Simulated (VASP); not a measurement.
# Lu3GaC (Pm-3m) in VASP: single point with LDA

Aim: the single point of Lu3GaC with LDA.

Program: VASP 6.6.1. These are calculated values, not measurements. Logs are shortened: lines on timing, memory, paths and dates and some standing lists are left out, and cuts for length are marked.

### Step 1. The cell of the first run

It takes space group Pm-3m (No. 221, cubic). The conventional cell has a = 4.686 Å, b = 4.686 Å, c = 4.686 Å, α = 90.00°, β = 90.00°, γ = 90.00°. Lu (site symmetry 4/mmm) has 2 C at 2.34 Å within 3.1 Å. Within 4.4 Å of Ga (site symmetry m-3m) lie 12 Lu at 3.31 Å and 8 C at 4.06 Å. Within 3.1 Å of C (site symmetry m-3m) lie 6 Lu at 2.34 Å.

### Step 2. Single point, LDA

The input, INCAR:

```
SYSTEM = Lu3GaC
PREC     = Accurate       ! precision mode
ENCUT    = 520            ! plane-wave cutoff, eV
EDIFF    = 1E-7           ! SCF threshold, eV
ISMEAR   = 1              ! smearing method
SIGMA    = 0.1            ! smearing width, eV
LREAL    = .FALSE.        ! projectors in reciprocal space
LASPH    = .TRUE.         ! aspherical terms in the spheres
NELM     = 80             ! most SCF steps
ALGO     = Normal         ! electronic algorithm
ISIF     = 2              ! what is computed and relaxed
LWAVE    = .FALSE.        ! write WAVECAR
LCHARG   = .FALSE.        ! write CHGCAR
GGA      = CA             ! functional
NBANDS   = 54             ! bands
```

The input, KPOINTS:

```
Automatic mesh
0
G
  5 5 5
  0 0 0
```

The input, POSCAR:

```
Lu3GaC
1.0
    4.6857450000      0.0000000000      0.0000000000
    0.0000000000      4.6857450000      0.0000000000
    0.0000000000      0.0000000000      4.6857450000
Lu Ga C
3 1 1
Direct
    0.5000000000      0.0000000000      0.0000000000
    0.0000000000      0.5000000000      0.0000000000
    0.0000000000      0.0000000000      0.5000000000
    0.5000000000      0.5000000000      0.5000000000
    0.0000000000      0.0000000000      0.0000000000
```

Potentials or basis: VASP PAW PBE potentials, release 64 (Lu, Ga_d, C).

The run is started by

```
$ cat potpaw_PBE.64/Lu/POTCAR potpaw_PBE.64/Ga_d/POTCAR potpaw_PBE.64/C/POTCAR > POTCAR
$ mpirun -np 1 vasp_std > vasp.out
```

OUTCAR:

```text
SYSTEM = Lu3GaC
   PREC = Accurate
   ENCUT = 520
   EDIFF = 1E-7
   ISMEAR = 1
   LREAL = .FALSE.
   LASPH = .TRUE.
   NELM = 80
   ISIF = 2
   GGA = CA

 ion  position               nearest neighbor table
   1  0.500  0.000  0.000-   5 2.34   5 2.34   4 3.31   2 3.31   3 3.31   4 3.31   2 3.31   4 3.31
                             4 3.31   2 3.31   3 3.31   3 3.31   3 3.31   2 3.31
   2  0.000  0.500  0.000-   5 2.34   5 2.34   4 3.31   1 3.31   3 3.31   4 3.31   1 3.31   3 3.31
                             3 3.31   3 3.31   1 3.31   4 3.31   4 3.31   1 3.31
   3  0.000  0.000  0.500-   5 2.34   5 2.34   4 3.31   1 3.31   1 3.31   2 3.31   2 3.31   2 3.31
                             4 3.31   2 3.31   1 3.31   4 3.31   1 3.31   4 3.31
   4  0.500  0.500  0.500-   1 3.31   2 3.31   3 3.31   1 3.31   2 3.31   1 3.31   3 3.31   1 3.31
                             2 3.31   3 3.31   2 3.31   3 3.31
   5  0.000  0.000  0.000-   1 2.34   2 2.34   3 2.34   3 2.34   2 2.34   1 2.34

  LATTYP: Found a simple cubic cell.
 ALAT       =     4.6857450000

  Lattice vectors:

 A1 = (   4.6857450000,   0.0000000000,   0.0000000000)
 A2 = (   0.0000000000,   4.6857450000,   0.0000000000)
 A3 = (   0.0000000000,   0.0000000000,   4.6857450000)

Analysis of symmetry for initial positions (statically):
=====================================================================
 Subroutine PRICEL returns:
 Original cell was already a primitive cell.

 Routine SETGRP: Setting up the symmetry group for a
 simple cubic supercell.

 Subroutine GETGRP returns: Found 48 space group operations
 (whereof 48 operations were pure point group operations)
 out of a pool of 48 trial point group operations.

The static configuration has the point symmetry O_h .

Analysis of symmetry for dynamics (positions and initial velocities):
=====================================================================
 Subroutine PRICEL returns:
 Original cell was already a primitive cell.

 Routine SETGRP: Setting up the symmetry group for a
 simple cubic supercell.

 Subroutine GETGRP returns: Found 48 space group operations
 (whereof 48 operations were pure point group operations)
 out of a pool of 48 trial point group operations.

The dynamic configuration has the point symmetry O_h .

 Subroutine INISYM returns: Found 48 space group operations
 (whereof 48 operations are pure point group operations),
 and found     1 'primitive' translations

----------------------------------------------------------------------------------------

                                     Primitive cell

  volume of cell :     102.8812

  direct lattice vectors                    reciprocal lattice vectors
     4.685745000  0.000000000  0.000000000     0.213413235  0.000000000  0.000000000
     0.000000000  4.685745000  0.000000000     0.000000000  0.213413235  0.000000000
     0.000000000  0.000000000  4.685745000     0.000000000  0.000000000  0.213413235

  length of vectors
     4.685745000  4.685745000  4.685745000     0.213413235  0.213413235  0.213413235

  position of ions in fractional coordinates (direct lattice)
     0.500000000  0.000000000  0.000000000
     0.000000000  0.500000000  0.000000000
     0.000000000  0.000000000  0.500000000
     0.500000000  0.500000000  0.500000000
     0.000000000  0.000000000  0.000000000

  ion indices of the primitive-cell ions
   primitive index   ion index
                 1           1
                 2           2
                 3           3
                 4           4
                 5           5

----------------------------------------------------------------------------------------

 KPOINTS: Automatic mesh

Automatic generation of k-mesh.
 Grid dimensions read from file:
 generate k-points for:    5    5    5

 Generating k-lattice:

  Cartesian coordinates                     Fractional coordinates (reciprocal lattice)
     0.042682647  0.000000000  0.000000000     0.200000000  0.000000000  0.000000000
     0.000000000  0.042682647  0.000000000     0.000000000  0.200000000  0.000000000
     0.000000000  0.000000000  0.042682647     0.000000000  0.000000000  0.200000000

  Length of vectors
     0.042682647  0.042682647  0.042682647

  Shift w.r.t. Gamma in fractional coordinates (k-lattice)
     0.000000000  0.000000000  0.000000000

 Subroutine IBZKPT returns following result:
 ===========================================

 Found     10 irreducible k-points:

 Following reciprocal coordinates:
            Coordinates               Weight
  0.000000  0.000000  0.000000      1.000000
  0.200000  0.000000  0.000000      6.000000
  0.400000  0.000000  0.000000      6.000000
  0.200000  0.200000  0.000000     12.000000
  0.400000  0.200000  0.000000     24.000000
  0.400000  0.400000  0.000000     12.000000
  0.200000  0.200000  0.200000      8.000000
  0.400000  0.200000  0.200000     24.000000
  0.400000  0.400000  0.200000     24.000000
  0.400000  0.400000  0.400000      8.000000
   k-points           NKPTS =     10   k-points in BZ     NKDIM =     10   number of bands    NBANDS=     54
   number of dos      NEDOS =    301   number of ions     NIONS =      5
   total plane-waves  NPLWV =  46656
   dimension x,y,z NGX =    36 NGY =   36 NGZ =   36
   dimension x,y,z NGXF=    72 NGYF=   72 NGZF=   72
   ions per type =               3   1   1
   NGX,Y,Z   is equivalent  to a cutoff of  12.77, 12.77, 12.77 a.u.
   NGXF,Y,Z  is equivalent  to a cutoff of  25.54, 25.54, 25.54 a.u.
 SYSTEM =  Lu3GaC
   PREC   = accura    normal or accurate (medium, high low for compatibility)
   ISTART =      0    job   : 0-new  1-cont  2-samecut
   ICHARG =      2    charge: 1-file 2-atom 10-const
   ISPIN  =      1    spin polarized calculation?
   LNONCOLLINEAR =      F non collinear calculations
   LSORBIT =      F    spin-orbit coupling
   LASPH  =      T    aspherical Exc in radial PAW
   ENCUT  =  520.0 eV  38.22 Ry    6.18 a.u.   8.71  8.71  8.71*2*pi/ulx,y,z
   NELM   =     80;   NELMIN=  2; NELMDL= -5     # of ELM steps
   EDIFF  = 0.1E-06   stopping-criterion for ELM
   LREAL  =      F    real-space projection
   EDIFFG = 0.1E-05   stopping-criterion for IOM
   NSW    =      0    number of steps for IOM
   IBRION =     -1    ionic relax: 0-MD 1-quasi-New 2-CG
   NFREE  =      0    steps in history (QN), initial steepest desc. (CG)
   ISIF   =      2    stress and relaxation
   ISYM   =      2    0-nonsym 1-usesym 2-fastsym
   POTIM  = 0.5000    time-step for ionic-motion
   TEBEG  =    0.0;   TEEND  =   0.0 temperature during run
   PSTRESS=    0.0 pullay stress
   NELECT =      92.0000    total number of electrons
   NUPDOWN=      -1.0000    fix difference up-down
   EMIN   =  10.00;   EMAX   =-10.00  energy-range for DOS
   EFERMI =   0.00;   METHOD = LEGACY
   ISMEAR =     1;   SIGMA  =   0.10  broadening in eV -4-tet -1-fermi 0-gaus
   EFERMI_NEDOS =   21; number of points for ismear=-14 and -15
   IALGO  =     38    algorithm
   IMIX   =      4    mixing-type and parameters
     AMIX     =   0.40;   BMIX     =  1.00
     AMIX_MAG =   1.60;   BMIX_MAG =  1.00
  volume/ion in A,a.u.               =      20.58       138.86
  Fermi-wavevector in a.u.,A,eV,Ry     =   1.577219  2.980513 33.846141  2.487621
  Thomas-Fermi vector in A             =   2.677935
   LORBIT       =      0    0 simple, 1 ext, 2 COOP (PROOUT), +10 PAW based schemes
   GGA     = CA    functional components
   LHFCALC =     F    Hartree Fock is set to
   AEXX    =    0.0000 exact exchange contribution
   IVDW    =     0    specifies the selected vdW correction
   LEPSILON=     F    determine dielectric tensor
   LRPA    =     F    only Hartree local field effects (RPA)
 non-spin polarized calculation
 Methfessel and Paxton  Order N= 1 SIGMA  =   0.10
  energy-cutoff  :      520.00
  volume of cell :      102.88
 maximum number of plane-waves:      2789
 NGX is ok and might be reduce to    36
   NGX = 17   NGY = 17   NGZ = 17

 number of electron      91.9999957 magnetization

 Free energy of the ion-electron system (eV)
  ---------------------------------------------------
  ext. energy  EPLUGINS =         0.00000000
  ---------------------------------------------------
  free energy    TOTEN  =       -31.96319707 eV

  energy without entropy =      -31.96263801  energy(sigma->0) =      -31.96301072

 E-fermi :   2.5472     XC(G=0): -11.5723

 val. band max:        2.5424378446   @ k =   0.2000   0.0000   0.0000
 cond. band min:       2.6558871690   @ k =   0.0000   0.0000   0.0000
 fundamental gap:      0.1134493244
 Fermi energy:         2.5472269969

 k-point     1 :       0.0000    0.0000    0.0000
  band No.  band energies     occupation
      1     -52.6512      2.00000
      2     -52.5948      2.00000
      3     -52.5948      2.00000
      4     -23.8086      2.00000
      5     -23.8086      2.00000
      6     -23.8086      2.00000
[... 46 lines left out ...]
     53       6.7211      0.00000
     54       6.7211      0.00000

 k-point     2 :       0.2000    0.0000    0.0000
  band No.  band energies     occupation
      1     -52.6465      2.00000
      2     -52.5996      2.00000
      3     -52.5948      2.00000
      4     -23.7805      2.00000
      5     -23.7805      2.00000
      6     -23.7679      2.00000
[... 46 lines left out ...]
     53       6.7443      0.00000
     54       7.2786      0.00000

 k-point     3 :       0.4000    0.0000    0.0000
  band No.  band energies     occupation
      1     -52.6355      2.00000
      2     -52.6105      2.00000
      3     -52.5948      2.00000
      4     -23.7210      2.00000
      5     -23.7210      2.00000
      6     -23.6657      2.00000
[... 46 lines left out ...]
     53       6.1534      0.00000
     54       6.7430      0.00000
[... 286 lines left out ...]
 k-point     9 :       0.4000    0.4000    0.2000
  band No.  band energies     occupation
      1     -52.6211      2.00000
      2     -52.6117      2.00000
      3     -52.6077      2.00000
      4     -23.8610      2.00000
      5     -23.7762      2.00000
      6     -23.7019      2.00000
[... 46 lines left out ...]
     53       6.9166      0.00000
     54       7.0906      0.00000

 k-point    10 :       0.4000    0.4000    0.4000
  band No.  band energies     occupation
      1     -52.6170      2.00000
      2     -52.6116      2.00000
      3     -52.6116      2.00000
      4     -23.9641      2.00000
      5     -23.7794      2.00000
      6     -23.7758      2.00000
[... 46 lines left out ...]
     53       7.0892      0.00000
     54       7.4433      0.00000

------------------------ aborting loop because EDIFF is reached ----------------------------------------

  FORCE on cell =-STRESS in cart. coord.  units (eV):
  Direction    XX          YY          ZZ          XY          YZ          ZX
  --------------------------------------------------------------------------------------
  -------------------------------------------------------------------------------------
  Total       -2.8532007     -2.8532007     -2.8532007     -0.0000000      0.0000000     -0.0000000
  in kB      -44.4331343    -44.4331343    -44.4331343     -0.0000000      0.0000000     -0.0000000
  external PRESSURE =     -44.4331343 kB  Pullay stress =       0.0000000 kB

 VOLUME and BASIS-vectors are now :
 -----------------------------------------------------------------------------
  energy-cutoff  :      520.00
  volume of cell :      102.88
      direct lattice vectors                 reciprocal lattice vectors
     4.685745000  0.000000000  0.000000000     0.213413235  0.000000000  0.000000000
     0.000000000  4.685745000  0.000000000     0.000000000  0.213413235  0.000000000
     0.000000000  0.000000000  4.685745000     0.000000000  0.000000000  0.213413235

 POSITION                                       TOTAL-FORCE (eV/Angst)
 -----------------------------------------------------------------------------------
      2.34287      0.00000      0.00000         0.000000      0.000000      0.000000
      0.00000      2.34287      0.00000         0.000000      0.000000      0.000000
      0.00000      0.00000      2.34287         0.000000      0.000000      0.000000
      2.34287      2.34287      2.34287         0.000000      0.000000      0.000000
      0.00000      0.00000      0.00000         0.000000      0.000000      0.000000
 -----------------------------------------------------------------------------------
    total drift:                                0.000000      0.000000     -0.000000

  FREE ENERGIE OF THE ION-ELECTRON SYSTEM (eV)
  ---------------------------------------------------
  free  energy   TOTEN  =       -31.9631970729 eV

  energy  without entropy=      -31.9626380055  energy(sigma->0) =      -31.96301072
```

Wall time 50 s (1 thread of Intel Xeon 6975P-C (Granite Rapids), shared host); peak memory 0.2 GiB.

Results:

- Free energy: -31.9632 eV
- Pressure: -4.4 GPa
- Band gap on the k mesh: zero (band 46 reaches 2.66 eV, above the bottom of band 47 at 2.54 eV)

Caveat: the PAW data sets were made with another functional, which shifts forces and pressure a little; spin-orbit coupling is left out, which moves the levels of the heavy elements.
